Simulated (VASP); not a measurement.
# RbLi15Br16 (a cell with a defect) in VASP: relaxation of the atoms with PBE

Aim: the relaxation of the atoms of RbLi15Br16 (a cell with a defect) with PBE.

Everything below comes from runs of VASP 6.6.1. Logs are shortened: lines on timing, memory, paths and dates and some standing lists are left out, and cuts for length are marked.

## 1. The cell of the first run

The cell holds a defect, 32 atoms: a = 9.542 Å, b = 9.542 Å, c = 9.542 Å, α = 109.47°, β = 109.47°, γ = 109.47°.

## 2. Relaxation of the atoms, PBE

File INCAR:

```
SYSTEM = RbLi15Br16
  ALGO = Normal
  EDIFF = 1E-7
  EDIFFG = -0.025
  ENCUT = 650
  GGA = PE
  GGA_COMPAT = .FALSE.
  IBRION = 2
  ISIF = 2
  ISMEAR = 0
  KPAR = 2
  LASPH = .TRUE.
  LCHARG = .FALSE.
  LREAL = Auto
  LWAVE = .FALSE.
  NCORE = 2
  NELM = 120
  NELMIN = 4
  NSW = 65
  PREC = Accurate
  SIGMA = 0.01
```

File KPOINTS:

```
Automatic mesh
0
Gamma
  2 2 2
  0.5 0.5 0.5
```

File POSCAR:

```
RbLi15Br16
1.0
    5.5088933364     -5.5088933364     -5.5088933364
   -5.5088933364     -5.5088933364      5.5088933364
   -5.5088933364      5.5088933364     -5.5088933364
Rb Li Br
1 15 16
Direct
    0.2500000000      0.2500000000      0.5000000000
    0.2500000000      0.5000000000      0.2500000000
    0.2500000000      0.7500000000      0.0000000000
    0.0000000000      0.2500000000      0.7500000000
    0.2500000000      0.0000000000      0.7500000000
    0.0000000000      0.5000000000      0.5000000000
    0.0000000000      0.7500000000      0.2500000000
    0.7500000000      0.2500000000      0.0000000000
    1.0000000000      1.0000000000      1.0000000000
    0.7500000000      0.5000000000      0.7500000000
    0.7500000000      0.7500000000      0.5000000000
    0.5000000000      0.2500000000      0.2500000000
    0.7500000000      0.0000000000      0.2500000000
    0.5000000000      0.5000000000      0.0000000000
    0.5000000000      0.7500000000      0.7500000000
    0.5000000000      0.0000000000      0.5000000000
    0.2500000000      0.5000000000      0.7500000000
    0.2500000000      0.7500000000      0.5000000000
    0.2500000000      0.0000000000      0.2500000000
    0.0000000000      0.5000000000      0.0000000000
    0.2500000000      0.2500000000      0.0000000000
    0.0000000000      0.7500000000      0.7500000000
    0.0000000000      0.0000000000      0.5000000000
    0.7500000000      0.5000000000      0.2500000000
    0.0000000000      0.2500000000      0.2500000000
    0.7500000000      0.7500000000      0.0000000000
    0.7500000000      0.0000000000      0.7500000000
    0.5000000000      0.5000000000      0.5000000000
    0.7500000000      0.2500000000      0.5000000000
    0.5000000000      0.7500000000      0.2500000000
    0.5000000000      0.0000000000      0.0000000000
    0.5000000000      0.2500000000      0.7500000000
```

Potentials or basis: VASP PAW PBE potentials, release 64 (Rb_sv, Li_sv, Br).

Launch:

```bash
> cat potpaw_PBE.64/Rb_sv/POTCAR potpaw_PBE.64/Li_sv/POTCAR potpaw_PBE.64/Br/POTCAR > POTCAR
> mpirun -np 4 vasp_std > vasp.out
```

OUTCAR:

```text
SYSTEM = RbLi15Br16
   EDIFF = 1E-7
   EDIFFG = -0.025
   ENCUT = 650
   GGA = PE
   IBRION = 2
   ISIF = 2
   ISMEAR = 0
   LASPH = .TRUE.
   LREAL = Auto
   NELM = 120
   NELMIN = 4
   NSW = 65
   PREC = Accurate

 ion  position               nearest neighbor table
   1  0.250  0.250  0.500-  17 2.75  19 2.75  23 2.75  25 2.75  28 2.75  32 2.75  14 3.90  15 3.90
                            16 3.90   2 3.90   4 3.90   5 3.90   6 3.90  10 3.90  12 3.90   9 3.90
   2  0.250  0.500  0.250-   1 3.90
   3  0.250  0.750  0.000-
   4  0.000  0.250  0.750-   1 3.90
   5  0.250  0.000  0.750-   1 3.90
   6  0.000  0.500  0.500-   1 3.90
   7  0.000  0.750  0.250-   1 3.90
   8  0.750  0.250  0.000-
   9  0.000  0.000  0.000-   1 3.90
  10  0.750  0.500  0.750-   1 3.90
  11  0.750  0.750  0.500-
  12  0.500  0.250  0.250-   1 3.90
  13  0.750  0.000  0.250-   1 3.90
  14  0.500  0.500  0.000-   1 3.90
  15  0.500  0.750  0.750-   1 3.90
  16  0.500  0.000  0.500-   1 3.90
  17  0.250  0.500  0.750-   1 2.75
  18  0.250  0.750  0.500-
  19  0.250  0.000  0.250-   1 2.75
  20  0.000  0.500  0.000-
  21  0.250  0.250  0.000-
  22  0.000  0.750  0.750-
  23  0.000  0.000  0.500-   1 2.75
  24  0.750  0.500  0.250-
  25  0.000  0.250  0.250-   1 2.75
  26  0.750  0.750  0.000-
  27  0.750  0.000  0.750-
  28  0.500  0.500  0.500-   1 2.75
  29  0.750  0.250  0.500-
  30  0.500  0.750  0.250-
  31  0.500  0.000  0.000-
  32  0.500  0.250  0.750-   1 2.75

  LATTYP: Found a body centered cubic cell.
 ALAT       =    11.0177866728

  Lattice vectors:

 A1 = (   5.5088933364,  -5.5088933364,  -5.5088933364)
 A2 = (  -5.5088933364,  -5.5088933364,   5.5088933364)
 A3 = (  -5.5088933364,   5.5088933364,  -5.5088933364)

Analysis of symmetry for initial positions (statically):
=====================================================================
 Subroutine PRICEL returns:
 Original cell was already a primitive cell.

 Routine SETGRP: Setting up the symmetry group for a
 body centered cubic supercell.

 Subroutine GETGRP returns: Found 48 space group operations
 (whereof  4 operations were pure point group operations)
 out of a pool of 48 trial point group operations.

The static configuration has the point symmetry C_2v.
 The point group associated with its full space group is O_h .

Analysis of symmetry for dynamics (positions and initial velocities):
=====================================================================
 Subroutine PRICEL returns:
 Original cell was already a primitive cell.

 Routine SETGRP: Setting up the symmetry group for a
 body centered cubic supercell.

 Subroutine GETGRP returns: Found 48 space group operations
 (whereof  4 operations were pure point group operations)
 out of a pool of 48 trial point group operations.

The dynamic configuration has the point symmetry C_2v.
 The point group associated with its full space group is O_h .

 Subroutine INISYM returns: Found 48 space group operations
 (whereof  4 operations are pure point group operations),
 and found     1 'primitive' translations

----------------------------------------------------------------------------------------

                                     Primitive cell

  volume of cell :     668.7335

  direct lattice vectors                    reciprocal lattice vectors
     5.508893336 -5.508893336 -5.508893336     0.000000000 -0.090762331 -0.090762331
    -5.508893336 -5.508893336  5.508893336    -0.090762331 -0.090762331  0.000000000
    -5.508893336  5.508893336 -5.508893336    -0.090762331  0.000000000 -0.090762331

  length of vectors
     9.541683152  9.541683152  9.541683152     0.128357319  0.128357319  0.128357319

  position of ions in fractional coordinates (direct lattice)
     0.250000000  0.250000000  0.500000000
     0.250000000  0.500000000  0.250000000
     0.250000000  0.750000000  0.000000000
     0.000000000  0.250000000  0.750000000
     0.250000000  0.000000000  0.750000000
     0.000000000  0.500000000  0.500000000
[... 24 lines left out ...]
     0.500000000  0.000000000  0.000000000
     0.500000000  0.250000000  0.750000000

  ion indices of the primitive-cell ions
[... 50 lines left out ...]
     0.064178660  0.064178660  0.064178660

  Shift w.r.t. Gamma in fractional coordinates (k-lattice)
     0.500000000  0.500000000  0.500000000

 Subroutine IBZKPT returns following result:
 ===========================================

 Found      2 irreducible k-points:

 Following reciprocal coordinates:
            Coordinates               Weight
  0.250000  0.250000  0.250000      2.000000
 -0.250000  0.250000  0.250000      6.000000
   k-points           NKPTS =      2   k-points in BZ     NKDIM =      2   number of bands    NBANDS=    100
   number of dos      NEDOS =    301   number of ions     NIONS =     32
   total plane-waves  NPLWV = 512000
   dimension x,y,z NGX =    80 NGY =   80 NGZ =   80
   dimension x,y,z NGXF=   160 NGYF=  160 NGZF=  160
   ions per type =               1  15  16
   NGX,Y,Z   is equivalent  to a cutoff of  13.94, 13.94, 13.94 a.u.
   NGXF,Y,Z  is equivalent  to a cutoff of  27.88, 27.88, 27.88 a.u.
 SYSTEM =  RbLi15Br16
   PREC   = accura    normal or accurate (medium, high low for compatibility)
   ISTART =      0    job   : 0-new  1-cont  2-samecut
   ICHARG =      2    charge: 1-file 2-atom 10-const
   ISPIN  =      1    spin polarized calculation?
   LNONCOLLINEAR =      F non collinear calculations
   LSORBIT =      F    spin-orbit coupling
   LASPH  =      T    aspherical Exc in radial PAW
   ENCUT  =  650.0 eV  47.77 Ry    6.91 a.u.  19.84 19.84 19.84*2*pi/ulx,y,z
   NELM   =    120;   NELMIN=  4; NELMDL= -5     # of ELM steps
   EDIFF  = 0.1E-06   stopping-criterion for ELM
   LREAL  =      T    real-space projection
   EDIFFG = -.3E-01   stopping-criterion for IOM
   NSW    =     65    number of steps for IOM
   IBRION =      2    ionic relax: 0-MD 1-quasi-New 2-CG
   NFREE  =      1    steps in history (QN), initial steepest desc. (CG)
   ISIF   =      2    stress and relaxation
   ISYM   =      2    0-nonsym 1-usesym 2-fastsym
   POTIM  = 0.5000    time-step for ionic-motion
   TEBEG  =    0.0;   TEEND  =   0.0 temperature during run
   PSTRESS=    0.0 pullay stress
   NELECT =     166.0000    total number of electrons
   NUPDOWN=      -1.0000    fix difference up-down
   EMIN   =  10.00;   EMAX   =-10.00  energy-range for DOS
   EFERMI =   0.00;   METHOD = LEGACY
   ISMEAR =     0;   SIGMA  =   0.01  broadening in eV -4-tet -1-fermi 0-gaus
   EFERMI_NEDOS =   21; number of points for ismear=-14 and -15
   IALGO  =     38    algorithm
   IMIX   =      4    mixing-type and parameters
     AMIX     =   0.40;   BMIX     =  1.00
     AMIX_MAG =   1.60;   BMIX_MAG =  1.00
  volume/ion in A,a.u.               =      20.90       141.03
  Fermi-wavevector in a.u.,A,eV,Ry     =   1.028868  1.944279 14.402722  1.058570
  Thomas-Fermi vector in A             =   2.162887
   LORBIT       =      0    0 simple, 1 ext, 2 COOP (PROOUT), +10 PAW based schemes
   GGA     = PE    functional components
   LHFCALC =     F    Hartree Fock is set to
   AEXX    =    0.0000 exact exchange contribution
   IVDW    =     0    specifies the selected vdW correction
   LEPSILON=     F    determine dielectric tensor
   LRPA    =     F    only Hartree local field effects (RPA)
 conjugate gradient relaxation of ions
 non-spin polarized calculation
 Gauss-broadening in eV      SIGMA  =   0.01
  energy-cutoff  :      650.00
  volume of cell :      668.73
 maximum number of plane-waves:     25183
   NGX = 39   NGY = 39   NGZ = 39

--------------------------------------- Ionic step        1  -------------------------------------------

 number of electron     165.9999998 magnetization

 Free energy of the ion-electron system (eV)
  ---------------------------------------------------
  ext. energy  EPLUGINS =         0.00000000
  ---------------------------------------------------
  free energy    TOTEN  =      -102.46570383 eV

  energy without entropy =     -102.46570383  energy(sigma->0) =     -102.46570383

------------------------ aborting loop because EDIFF is reached ----------------------------------------

  FORCE on cell =-STRESS in cart. coord.  units (eV):
  Direction    XX          YY          ZZ          XY          YZ          ZX
  --------------------------------------------------------------------------------------
  -------------------------------------------------------------------------------------
  Total       12.4234893     12.4234893     12.4234893      0.0000000      0.0000000      0.0000000
  in kB       29.7646714     29.7646714     29.7646714      0.0000000      0.0000000      0.0000000
  external PRESSURE =      29.7646714 kB  Pullay stress =       0.0000000 kB
[... 179 lines left out ...]
  FREE ENERGIE OF THE ION-ELECTRON SYSTEM (eV)
  ---------------------------------------------------
  free  energy   TOTEN  =      -104.2121046464 eV

  energy  without entropy=     -104.2121046464  energy(sigma->0) =     -104.21210465

[... ionic steps 4 to 7 ...]

--------------------------------------- Ionic step        8  -------------------------------------------

 number of electron     165.9999996 magnetization

------------------------ aborting loop because EDIFF is reached ----------------------------------------
[... 127 lines left out ...]
--------------------------------------- Ionic step       10  -------------------------------------------

 number of electron     165.9999996 magnetization

 Free energy of the ion-electron system (eV)
  ---------------------------------------------------
  ext. energy  EPLUGINS =         0.00000000
  ---------------------------------------------------
  free energy    TOTEN  =      -104.31400208 eV

  energy without entropy =     -104.31400208  energy(sigma->0) =     -104.31400208

 E-fermi :   0.4200     XC(G=0):  -8.5225

 val. band max:        0.3607415103   @ k =   0.2500   0.2500   0.2500
 cond. band min:       6.1264761308   @ k =  -0.2500   0.2500   0.2500
 fundamental gap:      5.7657346205
 Fermi energy:         0.4199958303

 k-point     1 :       0.2500    0.2500    0.2500
  band No.  band energies     occupation
      1     -44.0366      2.00000
      2     -44.0366      2.00000
      3     -44.0366      2.00000
      4     -44.0365      2.00000
      5     -44.0361      2.00000
      6     -44.0361      2.00000
[... 87 lines left out ...]
     94       7.1422      0.00000
     95       7.1422      0.00000

 k-point     2 :      -0.2500    0.2500    0.2500
  band No.  band energies     occupation
      1     -44.0368      2.00000
      2     -44.0365      2.00000
      3     -44.0365      2.00000
      4     -44.0363      2.00000
      5     -44.0363      2.00000
      6     -44.0363      2.00000
[... 87 lines left out ...]
     94       7.5847      0.00000
     95       7.6211      0.00000
 [bands above 95 left out]

------------------------ aborting loop because EDIFF is reached ----------------------------------------

  FORCE on cell =-STRESS in cart. coord.  units (eV):
  Direction    XX          YY          ZZ          XY          YZ          ZX
  --------------------------------------------------------------------------------------
  -------------------------------------------------------------------------------------
  Total        8.4944555      8.4944555      8.4944555      0.0000000     -0.0000000     -0.0000000
  in kB       20.3513416     20.3513416     20.3513416      0.0000000     -0.0000000     -0.0000000
  external PRESSURE =      20.3513416 kB  Pullay stress =       0.0000000 kB
[... 47 lines left out ...]
  FREE ENERGIE OF THE ION-ELECTRON SYSTEM (eV)
  ---------------------------------------------------
  free  energy   TOTEN  =      -104.3140020779 eV

  energy  without entropy=     -104.3140020779  energy(sigma->0) =     -104.31400208

 reached required accuracy - stopping structural energy minimisation
```

Wall time 11 min (4 MPI ranks of Intel Xeon 6975P-C (Granite Rapids), shared host); peak memory 0.67 GiB.

Results:

| Quantity | Value |
| --- | --- |
| Free energy | -104.3140 eV |
| Energy gained by relaxing | 57.8 meV/atom |
| Ionic steps | 10 |
| Pressure after relaxing | 2.0 GPa |
| Largest force after relaxing | 0.004 eV/Å |
| Band gap on the k mesh | 5.77 eV |

Forces on the atoms (eV/Å):
```
Rb   0.000  0.000  0.000
Li   0.000  0.002 -0.002
Li   0.000  0.000  0.000
Li   0.002 -0.002  0.000
Li   0.000 -0.002  0.002
Li   0.002  0.000 -0.002
Li  -0.002 -0.002  0.000
Li   0.000  0.000  0.000
Li  -0.002  0.000 -0.002
Li   0.000  0.002  0.002
Li   0.000  0.000  0.000
Li  -0.002  0.002  0.000
Li   0.000 -0.002 -0.002
Li   0.002  0.000  0.002
Li   0.002  0.002  0.000
Li  -0.002  0.000  0.002
Br   0.004  0.000  0.000
Br   0.000  0.000  0.000
Br  -0.004  0.000  0.000
Br   0.000  0.000  0.000
Br   0.000  0.000  0.000
Br   0.000  0.000  0.000
Br   0.000 -0.004  0.000
Br   0.000  0.000  0.000
Br   0.000  0.000 -0.004
Br   0.000  0.000  0.000
Br   0.000  0.000  0.000
Br   0.000  0.004  0.000
Br   0.000  0.000  0.000
Br   0.000  0.000  0.000
Br   0.000  0.000  0.000
Br   0.000  0.000  0.004
```

Step by step:
```csv
step,energy change (eV),largest force (eV/Å),pressure (GPa)
1,0.0000,2.2369,2.98
2,-1.1275,1.2711,2.37
3,-1.7464,0.2343,1.96
4,-1.7674,0.1643,1.95
5,-1.7669,0.1620,1.96
6,-1.7856,0.1400,1.96
7,-1.8270,0.0812,1.98
8,-1.8434,0.0501,2.06
9,-1.8475,0.0447,2.03
10,-1.8483,0.0045,2.04
```

Final structure:
```
Rb Li Br
1.0
     5.50889   -5.50889   -5.50889
    -5.50889   -5.50889    5.50889
    -5.50889    5.50889   -5.50889
Rb Li Br
1 15 16
Direct
  0.25000 0.25000 0.50000
  0.25000 0.50586 0.24414
  0.25000 0.75000 0.00000
  0.99414 0.25000 0.75586
  0.25000 0.99414 0.75586
  0.99414 0.50586 0.50000
  0.99414 0.73828 0.24414
  0.75000 0.25000 0.00000
  0.99414 0.99414 0.98828
  0.76172 0.50586 0.75586
  0.75000 0.75000 0.50000
  0.50586 0.25000 0.24414
  0.73828 0.99414 0.24414
  0.50586 0.50586 0.01172
  0.50586 0.76172 0.75586
  0.50586 0.99414 0.50000
  0.25000 0.52628 0.77628
  0.25000 0.75000 0.50000
  0.25000 0.97372 0.22372
  0.00000 0.50000 0.00000
  0.25000 0.25000 0.00000
  0.00000 0.75000 0.75000
  0.97372 0.97372 0.50000
  0.75000 0.50000 0.25000
  0.97372 0.25000 0.22372
  0.75000 0.75000 0.00000
  0.75000 0.00000 0.75000
  0.52628 0.52628 0.50000
  0.75000 0.25000 0.50000
  0.50000 0.75000 0.25000
  0.50000 0.00000 0.00000
  0.52628 0.25000 0.77628
```

Levels at points of the mesh, in eV from the valence-band top:
| k point | band 81 | band 82 | band 83 | band 84 | band 85 | band 86 |
| --- | --- | --- | --- | --- | --- | --- |
| (0.25, 0.25, 0.25) | 0.00 | 0.00 | 0.00 | 5.95 | 6.06 | 6.06 |
